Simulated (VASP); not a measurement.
Wanted: the native input for a VASP 6.6.1 run.

```
Task                   : single point
Functional             : PBE
Potentials or basis    : VASP PAW PBE potentials, release 64 (Ag, Gd)
Cutoff                 : 520 eV
k mesh                 : 7 × 7 × 7
Occupations            : gaussian, width 0.1 eV
Spin                   : collinear spin, typed start
Starting moments       : [0.0, 7.0] μB
Dipole correction      : no
Further INCAR settings : ALGO = Normal; EDIFF = 1e-07; NBANDS = 26
```

The structure of GdAg lies in POSCAR:

```
GdAg
1.0
    3.6530000000      0.0000000000      0.0000000000
    0.0000000000      3.6530000000      0.0000000000
    0.0000000000      0.0000000000      3.6530000000
Ag Gd
1 1
Direct
    0.0000000000      0.0000000000      0.0000000000
    0.5000000000      0.5000000000      0.5000000000
```

These files were run (other wordings do the same):

INCAR

```
SYSTEM = GdAg
PREC     = Accurate       ! precision mode
ENCUT    = 520            ! plane-wave cutoff, eV
EDIFF    = 1E-7           ! SCF threshold, eV
ISMEAR   = 0              ! smearing method
SIGMA    = 0.1            ! smearing width, eV
LREAL    = .FALSE.        ! projectors in reciprocal space
LASPH    = .TRUE.         ! aspherical terms in the spheres
NELM     = 150            ! most SCF steps
ALGO     = Normal         ! electronic algorithm
ISIF     = 2              ! what is computed and relaxed
LWAVE    = .FALSE.        ! write WAVECAR
LCHARG   = .FALSE.        ! write CHGCAR
ISPIN    = 2              ! spin polarisation
MAGMOM   = 0 7            ! initial moments
LORBIT   = 11             ! projections on sites
LMAXMIX  = 6              ! l up to which the mixer works
GGA      = PE             ! functional
NBANDS   = 26             ! bands
```

KPOINTS

```
regular mesh
0
G
  7 7 7
  0 0 0
```

Potentials or basis: VASP PAW PBE potentials, release 64 (Ag, Gd).

The run is started by

```sh
$ cat potpaw_PBE.64/Ag/POTCAR potpaw_PBE.64/Gd/POTCAR > POTCAR
$ mpirun -np 1 vasp_std > vasp.out
```

It gave:

```yaml
Pressure: 1.6 GPa
Band_gap_on_the_k_mesh: none (metal or under the smearing width)
Net_moment: 7.32 μB per cell
Site_moments: Ag +0.03; Gd +6.85 μB
Valence_electrons_inside_the_program's_atomic_spheres: Ag 9.92; Gd 15.18
```

Caveat: spin-orbit coupling is left out, which moves the levels of the heavy elements; without U or exact exchange the f levels are misplaced, which can shift volumes.

Wall time 48 s on 1 thread of Intel(R) Xeon(R) 6975P-C (Granite Rapids) (shared host), peak memory 0.21 GiB.
